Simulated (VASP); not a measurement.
# BaTe (Fm-3m) in VASP: single point with HSE06

Aim: the single point of BaTe with HSE06.

Everything below comes from runs of VASP 6.6.1. Logs are shortened: lines on timing, memory, paths and dates and some standing lists are left out, and cuts for length are marked.

## Step 1: The cell of the first run

It takes space group Fm-3m (No. 225, cubic). The conventional cell has a = 6.820 Å, b = 6.820 Å, c = 6.820 Å, α = 90.00°, β = 90.00°, γ = 90.00°. Ba (site symmetry m-3m) has 6 Te at 3.41 Å within 4.5 Å. Te (site symmetry m-3m) has 6 Ba at 3.41 Å within 4.5 Å.

## Step 2: Single point, HSE06

POSCAR

```
BaTe
1.0
    0.0000000000      3.4100000000      3.4100000000
    3.4100000000      0.0000000000      3.4100000000
    3.4100000000      3.4100000000      0.0000000000
Ba Te
1 1
Direct
    0.0000000000      0.0000000000      0.0000000000
    0.5000000000      0.5000000000      0.5000000000
```

INCAR.step1

```
  ALGO = Normal
  EDIFF = 1E-5
  ENCUT = 520
  GGA = PE
  ISIF = 2
  ISMEAR = -1
  LASPH = T
  LREAL = F
  LUSENCCL = F
  LWAVE = T
  NBANDS = 15
  NELM = 80
  PREC = Accurate
  SIGMA = 0.02
```

INCAR.step2

```
  ALGO = Normal
  EDIFF = 1E-6
  ENCUT = 520
  GGA = PE
  HFSCREEN = 0.2079
  ISIF = 2
  ISMEAR = -1
  ISTART = 1
  LASPH = T
  LCHARG = T
  LELF = T
  LHFCALC = T
  LREAL = F
  LUSENCCL = F
  LVHAR = T
  LWAVE = F
  NBANDS = 15
  NELM = 80
  PREC = Accurate
  PRECFOCK = Normal
  SIGMA = 0.02
```

KPOINTS

```
k-points
0
Gamma
  6 6 6
```

Potentials or basis: VASP PAW PBE potentials, release 64 (Ba_sv, Te).

On the command line:

```console
> cat potpaw_PBE.64/Ba_sv/POTCAR potpaw_PBE.64/Te/POTCAR > POTCAR
> cp INCAR.step1 INCAR
> mpirun -np 1 vasp_std > vasp.out
> cp INCAR.step2 INCAR
> mpirun -np 1 vasp_std > vasp.out
```

OUTCAR:

```text
EDIFF = 1E-6
   ENCUT = 520
   GGA = PE
   HFSCREEN = 0.2079
   ISIF = 2
   ISMEAR = -1
   ISTART = 1
   LASPH = T
   LHFCALC = T
   LREAL = F
   NELM = 80
   PREC = Accurate
   PRECFOCK = Normal

 ion  position               nearest neighbor table
   1  0.000  0.000  0.000-   2 3.41   2 3.41   2 3.41   2 3.41   2 3.41   2 3.41
   2  0.500  0.500  0.500-   1 3.41   1 3.41   1 3.41   1 3.41   1 3.41   1 3.41

  LATTYP: Found a face centered cubic cell.
 ALAT       =     6.8200000000

  Lattice vectors:

 A1 = (   0.0000000000,   3.4100000000,   3.4100000000)
 A2 = (   3.4100000000,   0.0000000000,   3.4100000000)
 A3 = (   3.4100000000,   3.4100000000,   0.0000000000)

Analysis of symmetry for initial positions (statically):
=====================================================================
 Subroutine PRICEL returns:
 Original cell was already a primitive cell.

 Routine SETGRP: Setting up the symmetry group for a
 face centered cubic supercell.

 Subroutine GETGRP returns: Found 48 space group operations
 (whereof 48 operations were pure point group operations)
 out of a pool of 48 trial point group operations.

The static configuration has the point symmetry O_h .

Analysis of symmetry for dynamics (positions and initial velocities):
=====================================================================
 Subroutine PRICEL returns:
 Original cell was already a primitive cell.

 Routine SETGRP: Setting up the symmetry group for a
 face centered cubic supercell.

 Subroutine GETGRP returns: Found 48 space group operations
 (whereof 48 operations were pure point group operations)
 out of a pool of 48 trial point group operations.

The dynamic configuration has the point symmetry O_h .

 Subroutine INISYM returns: Found 48 space group operations
 (whereof 48 operations are pure point group operations),
 and found     1 'primitive' translations

----------------------------------------------------------------------------------------

                                     Primitive cell

  volume of cell :      79.3036

  direct lattice vectors                    reciprocal lattice vectors
     0.000000000  3.410000000  3.410000000    -0.146627566  0.146627566  0.146627566
     3.410000000  0.000000000  3.410000000     0.146627566 -0.146627566  0.146627566
     3.410000000  3.410000000  0.000000000     0.146627566  0.146627566 -0.146627566

  length of vectors
     4.822468248  4.822468248  4.822468248     0.253966394  0.253966394  0.253966394

  position of ions in fractional coordinates (direct lattice)
     0.000000000  0.000000000  0.000000000
     0.500000000  0.500000000  0.500000000

  ion indices of the primitive-cell ions
   primitive index   ion index
                 1           1
                 2           2

----------------------------------------------------------------------------------------

 KPOINTS: k-points

Automatic generation of k-mesh.
 Grid dimensions read from file:
 generate k-points for:    6    6    6

 Generating k-lattice:

  Cartesian coordinates                     Fractional coordinates (reciprocal lattice)
    -0.024437928  0.024437928  0.024437928     0.166666667  0.000000000  0.000000000
     0.024437928 -0.024437928  0.024437928     0.000000000  0.166666667  0.000000000
     0.024437928  0.024437928 -0.024437928     0.000000000  0.000000000  0.166666667

  Length of vectors
     0.042327732  0.042327732  0.042327732

  Shift w.r.t. Gamma in fractional coordinates (k-lattice)
     0.000000000  0.000000000  0.000000000

 Subroutine IBZKPT returns following result:
 ===========================================

 Found     16 irreducible k-points:

 Following reciprocal coordinates:
            Coordinates               Weight
  0.000000  0.000000  0.000000      1.000000
  0.166667  0.000000  0.000000      8.000000
  0.333333  0.000000  0.000000      8.000000
  0.500000  0.000000  0.000000      4.000000
  0.166667  0.166667  0.000000      6.000000
  0.333333  0.166667  0.000000     24.000000
[... 8 lines left out ...]
 -0.333333  0.333333  0.166667     24.000000
 -0.333333  0.500000  0.166667     12.000000
   k-points           NKPTS =     16   k-points in BZ     NKDIM =    216   number of bands    NBANDS=     15
   number of dos      NEDOS =    301   number of ions     NIONS =      2
   total plane-waves  NPLWV =  46656
   dimension x,y,z NGX =    36 NGY =   36 NGZ =   36
   dimension x,y,z NGXF=    72 NGYF=   72 NGZF=   72
   ions per type =               1   1
   NGX,Y,Z   is equivalent  to a cutoff of  12.41, 12.41, 12.41 a.u.
   NGXF,Y,Z  is equivalent  to a cutoff of  24.82, 24.82, 24.82 a.u.
 SYSTEM =  unknown system
   PREC   = accura    normal or accurate (medium, high low for compatibility)
   ISTART =      1    job   : 0-new  1-cont  2-samecut
   ICHARG =      0    charge: 1-file 2-atom 10-const
   ISPIN  =      1    spin polarized calculation?
   LNONCOLLINEAR =      F non collinear calculations
   LSORBIT =      F    spin-orbit coupling
   LASPH  =      T    aspherical Exc in radial PAW
   ENCUT  =  520.0 eV  38.22 Ry    6.18 a.u.   8.97  8.97  8.97*2*pi/ulx,y,z
   NELM   =     80;   NELMIN=  2; NELMDL=  0     # of ELM steps
   EDIFF  = 0.1E-05   stopping-criterion for ELM
   LREAL  =      F    real-space projection
   EDIFFG = 0.1E-04   stopping-criterion for IOM
   NSW    =      0    number of steps for IOM
   IBRION =     -1    ionic relax: 0-MD 1-quasi-New 2-CG
   NFREE  =      0    steps in history (QN), initial steepest desc. (CG)
   ISIF   =      2    stress and relaxation
   ISYM   =      3    0-nonsym 1-usesym 2-fastsym
   POTIM  = 0.5000    time-step for ionic-motion
   TEBEG  =    0.0;   TEEND  =   0.0 temperature during run
   PSTRESS=    0.0 pullay stress
   NELECT =      16.0000    total number of electrons
   NUPDOWN=      -1.0000    fix difference up-down
   EMIN   =  10.00;   EMAX   =-10.00  energy-range for DOS
   EFERMI =   0.00;   METHOD = LEGACY
   ISMEAR =    -1;   SIGMA  =   0.02  broadening in eV -4-tet -1-fermi 0-gaus
   EFERMI_NEDOS =   21; number of points for ismear=-14 and -15
   IALGO  =     38    algorithm
   IMIX   =      1    mixing-type and parameters
     AMIX     =   0.40;   BMIX     =  1.00
     AMIX_MAG =   1.60;   BMIX_MAG =  1.00
  volume/ion in A,a.u.               =      39.65       267.58
  Fermi-wavevector in a.u.,A,eV,Ry     =   0.960175  1.814468 12.543704  0.921936
  Thomas-Fermi vector in A             =   2.089436
   LORBIT       =      0    0 simple, 1 ext, 2 COOP (PROOUT), +10 PAW based schemes
   GGA     = PE    functional components
   LHFCALC =     T    Hartree Fock is set to
   PRECFOCK=normal    Normal, Fast or Accurate (Low or Medium for compatibility)
   ENCUT4O =  -1.0   cutoff for four orbital integrals eV
   NKREDX  =     1    reduce k-point grid by
   NKREDY  =     1    reduce k-point grid by
   NKREDZ  =     1    reduce k-point grid by
   AEXX    =    0.2500 exact exchange contribution
   HFSCREEN=    0.2079 screening length (either q_TF or 0.3 A-1)
   HFSCREENC=   0.2079 screening length for correlation (either q_TF or 0.3 A-1)
   ENCUTFOCK=  -1.0 apply spherical cutoff to Coloumb kernel
   IVDW    =     0    specifies the selected vdW correction
   LEPSILON=     F    determine dielectric tensor
   LRPA    =     F    only Hartree local field effects (RPA)
 non-spin polarized calculation
  energy-cutoff  :      520.00
  volume of cell :       79.30
 maximum number of plane-waves:      2158
  NGX = 28; NGY = 28; NGZ = 28

 number of electron      16.0000000 magnetization

 Free energy of the ion-electron system (eV)
  ---------------------------------------------------
  ext. energy  EPLUGINS =         0.00000000
  ---------------------------------------------------
  free energy    TOTEN  =        -9.70939874 eV

  energy without entropy =       -9.70939874  energy(sigma->0) =       -9.70939874

 E-fermi :   2.7691     XC(G=0):  -7.1677

 val. band max:        2.2776620189   @ k =   0.0000   0.0000   0.0000
 cond. band min:       4.3125984176   @ k =   0.5000   0.5000   0.0000
 fundamental gap:      2.0349363988
 Fermi energy:         2.7691280024

 k-point     1 :       0.0000    0.0000    0.0000
  band No.  band energies     occupation
      1     -26.4479      2.00000
      2     -10.5650      2.00000
      3     -10.5650      2.00000
      4     -10.5650      2.00000
      5      -8.3228      2.00000
      6       2.2777      2.00000
      7       2.2777      2.00000
      8       2.2777      2.00000
      9       5.9846      0.00000
     10       5.9846      0.00000
     11       5.9846      0.00000
     12       6.2604      0.00000
     13       6.6963      0.00000
     14       6.6963      0.00000
     15      10.1294      0.00000

 k-point     2 :       0.1667    0.0000    0.0000
  band No.  band energies     occupation
      1     -26.4420      2.00000
      2     -10.7867      2.00000
      3     -10.5673      2.00000
      4     -10.5673      2.00000
      5      -8.0012      2.00000
      6       1.3687      2.00000
      7       1.8213      2.00000
      8       1.8213      2.00000
      9       6.0488      0.00000
     10       6.3790      0.00000
     11       6.3790      0.00000
     12       7.4172      0.00000
     13       7.5955      0.00000
     14       7.5955      0.00000
     15      11.1108      0.00000
[... 221 lines left out ...]
      3     -10.7391      2.00000
      4     -10.6630      2.00000
      5      -7.5687      2.00000
      6       0.4135      2.00000
      7       1.1318      2.00000
      8       1.1462      2.00000
      9       6.7342      0.00000
     10       6.8786      0.00000
     11       8.8669      0.00000
     12       8.9381      0.00000
     13       9.1205      0.00000
     14      10.8834      0.00000
     15      12.0695      0.00000

 k-point    16 :      -0.3333    0.5000    0.1667
  band No.  band energies     occupation
      1     -26.4168      2.00000
      2     -10.8409      2.00000
      3     -10.7979      2.00000
      4     -10.7427      2.00000
      5      -7.7891      2.00000
      6       0.9856      2.00000
      7       1.0672      2.00000
      8       1.4258      2.00000
      9       5.5224      0.00000
     10       7.8868      0.00000
     11       8.1336      0.00000
     12       8.8896      0.00000
     13       9.4215      0.00000
     14      10.2191      0.00000
     15      11.8109      0.00000

------------------------ aborting loop because EDIFF is reached ----------------------------------------

  FORCE on cell =-STRESS in cart. coord.  units (eV):
  Direction    XX          YY          ZZ          XY          YZ          ZX
  --------------------------------------------------------------------------------------
  -------------------------------------------------------------------------------------
  Total        1.9465722      1.9465722      1.9465722     -0.0000000     -0.0000000      0.0000000
  in kB       39.3267419     39.3267419     39.3267419     -0.0000000     -0.0000000      0.0000000
  external PRESSURE =      39.3267419 kB  Pullay stress =       0.0000000 kB

 VOLUME and BASIS-vectors are now :
 -----------------------------------------------------------------------------
  energy-cutoff  :      520.00
  volume of cell :       79.30
      direct lattice vectors                 reciprocal lattice vectors
     0.000000000  3.410000000  3.410000000    -0.146627566  0.146627566  0.146627566
     3.410000000  0.000000000  3.410000000     0.146627566 -0.146627566  0.146627566
     3.410000000  3.410000000  0.000000000     0.146627566  0.146627566 -0.146627566

 POSITION                                       TOTAL-FORCE (eV/Angst)
 -----------------------------------------------------------------------------------
      0.00000      0.00000      0.00000         0.000000      0.000000     -0.000000
      3.41000      3.41000      3.41000         0.000000     -0.000000      0.000000
 -----------------------------------------------------------------------------------
    total drift:                                0.000000      0.000000      0.000000

  FREE ENERGIE OF THE ION-ELECTRON SYSTEM (eV)
  ---------------------------------------------------
  free  energy   TOTEN  =        -9.7093987433 eV

  energy  without entropy=       -9.7093987433  energy(sigma->0) =       -9.70939874
```

Run time: 12 min. Hardware: 1 × NVIDIA H100 80GB with 1 thread of Intel Xeon Platinum 8481C at 2.70GHz (Sapphire Rapids), shared host; peak memory 1.2 GiB.

Results:

* Free energy: -9.7094 eV
* Pressure: 3.9 GPa
* Band gap on the k mesh: 2.03 eV (least direct gap 2.46 eV)

Levels at points of the mesh, in eV from the valence-band top:
```
           k point  band 6  band 7  band 8  band 9  band 10  band 11
(0.00, 0.00, 0.00)    0.00    0.00    0.00    3.71     3.71     3.71
(0.50, 0.00, 0.00)   -2.66   -1.38   -1.38    5.03     5.95     6.11
(0.50, 0.50, 0.00)   -1.29   -0.43   -0.43    2.03     5.49     5.87
```

Caveat: the cell stands under pressure; the PAW data sets were made with another functional, which shifts forces and pressure a little; spin-orbit coupling is left out, which moves the levels of the heavy elements. A k mesh can miss the band edges.
